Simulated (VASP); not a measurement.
## A VASP study of CoO (r2SCAN): structure first, properties next

What structure and properties does r2SCAN give CoO, and how near are they to the measured ones? The steps: full relaxation (r2SCAN), second relaxation, single point with fields (r2SCAN), bands along the symmetry lines (r2SCAN), total and projected DOS (r2SCAN), zone-centre phonons (r2SCAN), optical spectrum (r2SCAN), band structure (HSE06) and band structure (TB-mBJ). Left out of this account: 1 further run (core levels: core levels are not valid at this level). The start is a cell from a database of measured crystal structures.

Calculated with VASP 6.6.1; r2SCAN, spin-polarised from a ferromagnetic start (one magnetic atom a cell); plane waves and PAW (Co, O), in the first sound run; inputs show where later runs differ.

The experiments to compare with:

For CoO, rocksalt (polycrystalline end member, 300 K), “Disentangling orbital and spin exchange interactions for Co2+ on a rocksalt lattice” (2018, arxiv:1807.05012) gives, by powder X-ray diffraction: lattice constant a (cubic cell parameter) 4.2594 ± 0.0004 Å [room-temperature value].

For CoO, rocksalt, paramagnetic (single crystal platelet, 295 K), “Optical Spectroscopy in CoO: Phonons, Electric, and Magnetic Excitations” (2008, arxiv:0809.0997) gives, by infrared reflectivity: infrared mode (T1u TO) 335.7 cm⁻¹ [Room-temperature value in the paramagnetic phase; the text gives 335.4 cm-1 from Lorentz …].

### 1. Set-up

Before any relaxation, the start is as follows. The structure is cubic, space group Fm-3m (No. 225). The conventional cell has a = 4.263 Å, b = 4.263 Å, c = 4.263 Å, α = 90.00°, β = 90.00°, γ = 90.00°. Co has 6 O at 2.13 Å nearest. Nearest to O lie 6 Co at 2.13 Å. Farther neighbours and most contacts between anions are not listed.

As a file:

```cif
data_structure
_symmetry_space_group_name_H-M 'Fm-3m'
_symmetry_Int_Tables_number 225
_cell_length_a 4.2630
_cell_length_b 4.2630
_cell_length_c 4.2630
_cell_angle_alpha 90.000
_cell_angle_beta 90.000
_cell_angle_gamma 90.000
_cell_volume 77.47
loop_
_atom_site_label
_atom_site_type_symbol
_atom_site_symmetry_multiplicity
_atom_site_Wyckoff_symbol
_atom_site_fract_x
_atom_site_fract_y
_atom_site_fract_z
_atom_site_occupancy
Co1 Co 4 a 0.00000 0.00000 0.00000 1
O1 O 4 b 0.50000 0.00000 0.00000 1
```

### 2. Full relaxation (r2SCAN)

The start need not lie at this functional's minimum. ISIF = 3 frees volume, shape and positions, and EDIFFG sets the threshold on forces and stress at which the search stops. r2SCAN adds the kinetic-energy density, costs more than a GGA and is run with LASPH.

Input file INCAR:

```
SYSTEM = CoO
PREC = Accurate
ENCUT = 520
EDIFF = 1E-06
NELM = 100
ISMEAR = 0
SIGMA = 0.05
LREAL = .FALSE.
ALGO = Normal
METAGGA = R2SCAN
LASPH = .TRUE.
NBANDS = 14
ISPIN = 2
MAGMOM = 2 0
LMAXMIX = 4
LORBIT = 11
LWAVE = .FALSE.
LCHARG = .FALSE.
KPAR = 2
IBRION = 2
NSW = 60
ISIF = 3
EDIFFG = -0.01
```

Input file POSCAR:

```
CoO
1.0
    0.0000000000      2.1315000000      2.1315000000
    2.1315000000      0.0000000000      2.1315000000
    2.1315000000      2.1315000000      0.0000000000
Co O
1 1
Direct
    0.0000000000      0.0000000000      0.0000000000
    0.5000000000      0.5000000000      0.5000000000
```

Input file KPOINTS:

```
Automatic mesh
0
Gamma
9 9 9
0 0 0
```

Potentials, in the order of the species: Co and O (PBE family, release 64).

The run is started by

```sh
> mpirun -np 2 vasp_std
```

What it wrote:

```text
[banner, memory and clock lines left out]
running    2 mpi-ranks, on    1 nodes
 distrk:  each k-point on    1 cores,    2 groups
 distr:  one band on    1 cores,    1 groups

 POSCAR found type information on POSCAR CoO
 POSCAR found :  2 types and       2 ions
|                                                                             |
|               ----> ADVICE to this user running VASP <----                  |
|                                                                             |
|     You enforced a specific xc type in the INCAR file but a different       |
|     [... a line on the potential file left out ...]
|     I HOPE YOU KNOW WHAT YOU ARE DOING!                                     |
|                                                                             |

 LDA part: xc-table for (None), standard interpolation
 POSCAR, INCAR and KPOINTS ok, starting setup
 FFT: planning ... GRIDC
 FFT: planning ... GRID_SOFT
 FFT: planning ... GRID
 WAVECAR not read
 entering main loop
       N       E                     dE             d eps       ncg     rms          rms(c)
DAV:   1     0.688133861455E+02    0.68813E+02   -0.71518E+03  2016   0.126E+03
DAV:   2    -0.219994821606E+02   -0.90813E+02   -0.79532E+02  2254   0.262E+02
DAV:   3    -0.268240467127E+02   -0.48246E+01   -0.47142E+01  2164   0.679E+01
DAV:   4    -0.268877384353E+02   -0.63692E-01   -0.63667E-01  2478   0.736E+00
DAV:   5    -0.268894589993E+02   -0.17206E-02   -0.17205E-02  2248   0.116E+00    0.177E+01
DAV:   6    -0.219460888370E+02    0.49434E+01   -0.27347E+01  2138   0.957E+01    0.219E+01
DAV:   7    -0.210604555829E+02    0.88563E+00   -0.72991E+00  2260   0.614E+01    0.891E+00
DAV:   8    -0.210498443726E+02    0.10611E-01   -0.35155E-01  2570   0.790E+00    0.403E+00
DAV:   9    -0.210595619286E+02   -0.97176E-02   -0.19382E-01  2894   0.722E+00    0.113E+00
DAV:  10    -0.210507214400E+02    0.88405E-02   -0.25659E-02  2520   0.248E+00    0.686E-01
DAV:  11    -0.210492686597E+02    0.14528E-02   -0.16865E-02  2564   0.148E+00    0.236E-01
DAV:  12    -0.210487620918E+02    0.50657E-03   -0.11110E-03  2486   0.415E-01    0.680E-02
DAV:  13    -0.210487400003E+02    0.22091E-04   -0.25462E-04  2068   0.159E-01    0.257E-02
DAV:  14    -0.210487598126E+02   -0.19812E-04   -0.40952E-05  2248   0.678E-02    0.219E-02
DAV:  15    -0.210487586164E+02    0.11962E-05   -0.11547E-05  2556   0.404E-02    0.769E-03
DAV:  16    -0.210487584496E+02    0.16677E-06   -0.19332E-06  1478   0.243E-02
   1 F= -.21048758E+02 E0= -.21046389E+02  d E =-.210488E+02  mag=     3.0001
 curvature:   0.00 expect dE= 0.000E+00 dE for cont linesearch  0.000E+00
 trial: gam= 0.00000 g(F)=  0.601E-63 g(S)=  0.606E-01 ort = 0.000E+00 (trialstep = 0.100E+01)
 search vector abs. value=  0.606E-01
 bond charge predicted
       N       E                     dE             d eps       ncg     rms          rms(c)
DAV:   1    -0.215259402530E+02   -0.47718E+00   -0.76447E+00  2122   0.443E+01    0.520E+00
DAV:   2    -0.210852023600E+02    0.44074E+00   -0.78954E-01  2266   0.161E+01    0.316E+00
DAV:   3    -0.210640010463E+02    0.21201E-01   -0.64605E-02  2098   0.278E+00    0.222E+00
DAV:   4    -0.210598054340E+02    0.41956E-02   -0.26891E-03  2056   0.768E-01    0.651E-01
DAV:   5    -0.210560684316E+02    0.37370E-02   -0.23781E-03  2368   0.592E-01    0.883E-02
DAV:   6    -0.210562251566E+02   -0.15672E-03   -0.21713E-04  2074   0.157E-01    0.481E-02
DAV:   7    -0.210561938708E+02    0.31286E-04   -0.61604E-05  2128   0.137E-01    0.510E-02
DAV:   8    -0.210562158905E+02   -0.22020E-04   -0.95851E-06  2414   0.571E-02    0.770E-03
DAV:   9    -0.210562192233E+02   -0.33328E-05   -0.15931E-06  1482   0.177E-02    0.222E-03
DAV:  10    -0.210562187970E+02    0.42630E-06   -0.31311E-07  1004   0.857E-03
   2 F= -.21056219E+02 E0= -.21054161E+02  d E =-.746035E-02  mag=     3.0000
 trial-energy change:   -0.007460  1 .order   -0.005714   -0.060581    0.049153
 step:   0.5754(harm=  0.5521)  dis= 0.00000  next Energy=   -21.066520 (dE=-0.178E-01)
 bond charge predicted
       N       E                     dE             d eps       ncg     rms          rms(c)
DAV:   1    -0.211494056708E+02   -0.93186E-01   -0.14214E+00  2086   0.194E+01    0.217E+00
DAV:   2    -0.210721343048E+02    0.77271E-01   -0.14338E-01  2266   0.696E+00    0.136E+00
DAV:   3    -0.210682627367E+02    0.38716E-02   -0.12092E-02  2092   0.126E+00    0.933E-01
DAV:   4    -0.210674173822E+02    0.84535E-03   -0.53248E-04  2014   0.369E-01    0.293E-01
DAV:   5    -0.210667822320E+02    0.63515E-03   -0.37914E-04  2356   0.237E-01    0.348E-02
DAV:   6    -0.210667686624E+02    0.13570E-04   -0.55167E-05  2272   0.872E-02    0.194E-02
DAV:   7    -0.210667801049E+02   -0.11443E-04   -0.12182E-05  2396   0.720E-02    0.189E-02
DAV:   8    -0.210667796106E+02    0.49432E-06   -0.15291E-06  1508   0.154E-02
   3 F= -.21066780E+02 E0= -.21064596E+02  d E =-.180212E-01  mag=     3.0000
 curvature:  -0.28 expect dE=-0.598E-06 dE for cont linesearch -0.598E-06
 trial: gam= 0.00000 g(F)=  0.264E-59 g(S)=  0.217E-05 ort =-0.363E-03 (trialstep = 0.915E+00)
 search vector abs. value=  0.217E-05
 reached required accuracy - stopping structural energy minimisation
```

The job ended after 91 s (2 MPI ranks of AMD EPYC 9R14 (Zen 4), shared host; peak memory 0.27 GiB).

Lines that name or quote the potential files are left out of all logs, and their timing lines are given in words.

Parts of OUTCAR (step 2):

```text
ion  position               nearest neighbor table
   1  0.000  0.000  0.000-   2 2.13   2 2.13   2 2.13   2 2.13   2 2.13   2 2.13
   2  0.500  0.500  0.500-   1 2.13   1 2.13   1 2.13   1 2.13   1 2.13   1 2.13

  LATTYP: Found a face centered cubic cell.
 ALAT       =     4.2630000000

 Subroutine GETGRP returns: Found 48 space group operations
 (whereof 48 operations were pure point group operations)

The static configuration has the point symmetry O_h .

 Found     35 irreducible k-points:

   k-points           NKPTS =     35   k-points in BZ     NKDIM =     35   number of bands    NBANDS=     14

   dimension x,y,z NGX =    24 NGY =   24 NGZ =   24
   dimension x,y,z NGXF=    48 NGYF=   48 NGZF=   48

   ENCUT  =  520.0 eV  38.22 Ry    6.18 a.u.   5.60  5.60  5.60*2*pi/ulx,y,z

   NELECT =      15.0000    total number of electrons

 k-points in reciprocal lattice and weights: Automatic mesh
   0.00000000  0.00000000  0.00000000       0.001
   0.11111111  0.00000000  0.00000000       0.011
   0.22222222  0.00000000  0.00000000       0.011
   0.33333333  0.00000000  0.00000000       0.011
   0.44444444  0.00000000  0.00000000       0.011
   0.11111111  0.11111111  0.00000000       0.008
   0.22222222  0.11111111  0.00000000       0.033
   0.33333333  0.11111111  0.00000000       0.033
   0.44444444  0.11111111  0.00000000       0.033
[...]
-0.33333333  0.44444444  0.11111111       0.033
  -0.33333333  0.44444444  0.22222222       0.033

 average (electrostatic) potential at core
       1 -85.5488       2 -71.1121

 E-fermi :   8.3044

 spin component 1
 k-point     1 :       0.0000    0.0000    0.0000
  band No.  band energies     occupation
    ...
      5       4.6057      1.00000
      6       4.6057      1.00000
      7       4.8520      1.00000
      8       4.8521      1.00000
      9       4.8521      1.00000
     10       9.8796      0.00000
     11      25.9655      0.00000
     12      27.2290      0.00000
     13      27.2290      0.00000
     14      27.2290      0.00000

 k-point     2 :       0.1111    0.0000    0.0000
  band No.  band energies     occupation
    ...
      5       4.6474      1.00000
      6       4.6475      1.00000
      7       5.1273      1.00000
      8       5.7148      1.00000
      9       5.7149      1.00000
     10      10.6968      0.00000
     11      23.7564      0.00000
     12      26.8472      0.00000
     13      26.8473      0.00000
     14      28.3853      0.00000

 k-point     3 :       0.2222    0.0000    0.0000
  band No.  band energies     occupation
    ...
      5       4.8597      1.00000
      6       4.8597      1.00000
      7       5.3795      1.00000
      8       6.7243      1.00000
      9       6.7243      1.00000
     10      12.2536      0.00000
     11      21.1681      0.00000
     12      25.3563      0.00000
     13      25.3564      0.00000
     14      28.8965      0.00000

 k-point     4 :       0.3333    0.0000    0.0000
  band No.  band energies     occupation
    ...
      5       5.1132      1.00000
      6       5.1132      1.00000
      7       5.6886      1.00000
      8       7.5281      1.00000
      9       7.5281      1.00000
     10      13.5002      0.00000
     11      19.3623      0.00000
     12      23.7285      0.00000
     13      23.7286      0.00000
     14      29.3201      0.00000

 k-point     5 :       0.4444    0.0000    0.0000
  band No.  band energies     occupation
    ...
      5       5.2849      1.00000
      6       5.2850      1.00000
      7       5.9389      1.00000
      8       7.9807      1.00000
      9       7.9808      1.00000
     10      13.9281      0.00000
     11      18.6989      0.00000
     12      22.7723      0.00000
     13      22.7724      0.00000
     14      29.8122      0.00000

 k-point     6 :       0.1111    0.1111    0.0000
  band No.  band energies     occupation
    ...
      5       4.2681      1.00000
      6       4.5053      1.00000
      7       5.4276      1.00000
      8       5.4276      1.00000
      9       5.7043      1.00000
     10      11.0157      0.00000
     11      23.8807      0.00000
     12      26.2352      0.00000
     13      26.2352      0.00000
     14      27.3764      0.00000

  Total        0.0054777      0.0054777      0.0054777      0.0000000      0.0000000     -0.0000000
  in kB        0.4708395      0.4708395      0.4708395      0.0000000      0.0000000     -0.0000000
  external PRESSURE =       0.4708395 kB  Pullay stress =       0.0000000 kB

  energy-cutoff  :      520.00
  volume of cell :       18.64
      direct lattice vectors                 reciprocal lattice vectors
    -0.000000000  2.104431548  2.104431548    -0.237593853  0.237593853  0.237593853
     2.104431548  0.000000000  2.104431548     0.237593853 -0.237593853  0.237593853
     2.104431548  2.104431548 -0.000000000     0.237593853  0.237593853 -0.237593853

 POSITION                                       TOTAL-FORCE (eV/Angst)
 -----------------------------------------------------------------------------------
      0.00000      0.00000      0.00000         0.000000     -0.000000     -0.000000
      2.10443      2.10443      2.10443        -0.000000      0.000000      0.000000
 -----------------------------------------------------------------------------------
    total drift:                                0.000000     -0.000000     -0.000000

  FREE ENERGIE OF THE ION-ELECTRON SYSTEM (eV)
  ---------------------------------------------------
  free  energy   TOTEN  =       -21.0667796106 eV

  energy  without entropy=      -21.0624125791  energy(sigma->0) =      -21.06459609

 reached required accuracy - stopping structural energy minimisation

 total charge
# of ion       s       p       d       tot
------------------------------------------
    1        0.307   0.392   7.128   7.827
    2        1.556   3.495   0.000   5.051
--------------------------------------------------
tot          1.863   3.888   7.128  12.878

 magnetization (x)
# of ion       s       p       d       tot
------------------------------------------
    1        0.024   0.020   2.645   2.689
    2        0.030   0.264   0.000   0.294
--------------------------------------------------
tot          0.054   0.284   2.645   2.983

[... 6 further parts left out ...]
```

The cell holds one magnetic atom, so no antiferromagnetic order fits into it. Experiment finds antiferromagnetic order in this phase (below 291 K, arxiv:2004.06613), so this ferromagnetic run describes another state. The k-mesh is coarse for a metal. The PAW data sets were made with PBE, which is usual practice but a small mismatch for other functionals. Oxides and halides of Co are often magnetic insulators, and a metal at this level, without U or exact exchange, may be an artefact. The run keeps the 48 symmetry operations of its start, so it cannot find a distortion of lower symmetry.

Relaxation path:

```csv
step,energy less that of the first step (eV),largest force (eV/Å),pressure (GPa),volume (Å³)
1,0.0000,0.0000,-7.57,19.37
2,-0.0075,0.0000,6.57,18.11
3,-0.0180,0.0000,0.05,18.64
```

```csv
"conventional cell, symmetrised",before,after,change
a (Å),4.263,4.209,-1.3 %
b (Å),4.263,4.209,-1.3 %
c (Å),4.263,4.209,-1.3 %
volume (Å³/atom),9.68,9.32,-3.8 %
```

Final coordinates:

```xyz
2
Lattice="0.0000 2.1044 2.1044 2.1044 0.0000 2.1044 2.1044 2.1044 0.0000" Properties=species:S:1:pos:R:3 pbc="T T T"
Co    0.0000    0.0000    0.0000
O     2.1044    2.1044    2.1044
```

Numbers from this step:

- electrons: 15
- bands: 14
- irreducible k points: 35
- symmetry operations: 48
- free energy (TOTEN): -21.07 eV
- energy at zero smearing: -21.06 eV
- Fermi energy: 8.304 eV
- pressure: 0.04708 GPa
- moment of the cell, from the last line of the log: 3 μB
- metallic: yes
- SCF cycles over all ionic steps: 34

Spin moment in the PAW sphere by atom:

```csv
atom,spin moment in the PAW sphere (μB)
Co1,2.69
O2,0.29
```

It ends with forces that vanish by symmetry and a pressure of 0.05 GPa. The volume lies -3.8 % from that of the database's start, which holds the thermal and zero-point expansion of its experiment.

(Part 1 of 6 ends here.)

[Lines on the potential files, build, host, timing and source positions are cut from VASP's logs without a mark.]

[Logs are printed without paths, hosts, clocks, repeated set-up lines and the standing remarks that a program may print on its own settings, such as how far it seeks lower states.]

[Hosts, paths, dates, database ids (printed as entryN), source tags and the programs' standing remarks are cut or masked in the printed files.]

[A measured line is paired with the nearest computed mode of its activity, which favours agreement.]

[In band tables of VASP the shares of atoms and orbitals are scaled to a sum of 1 inside the atoms' spheres.]
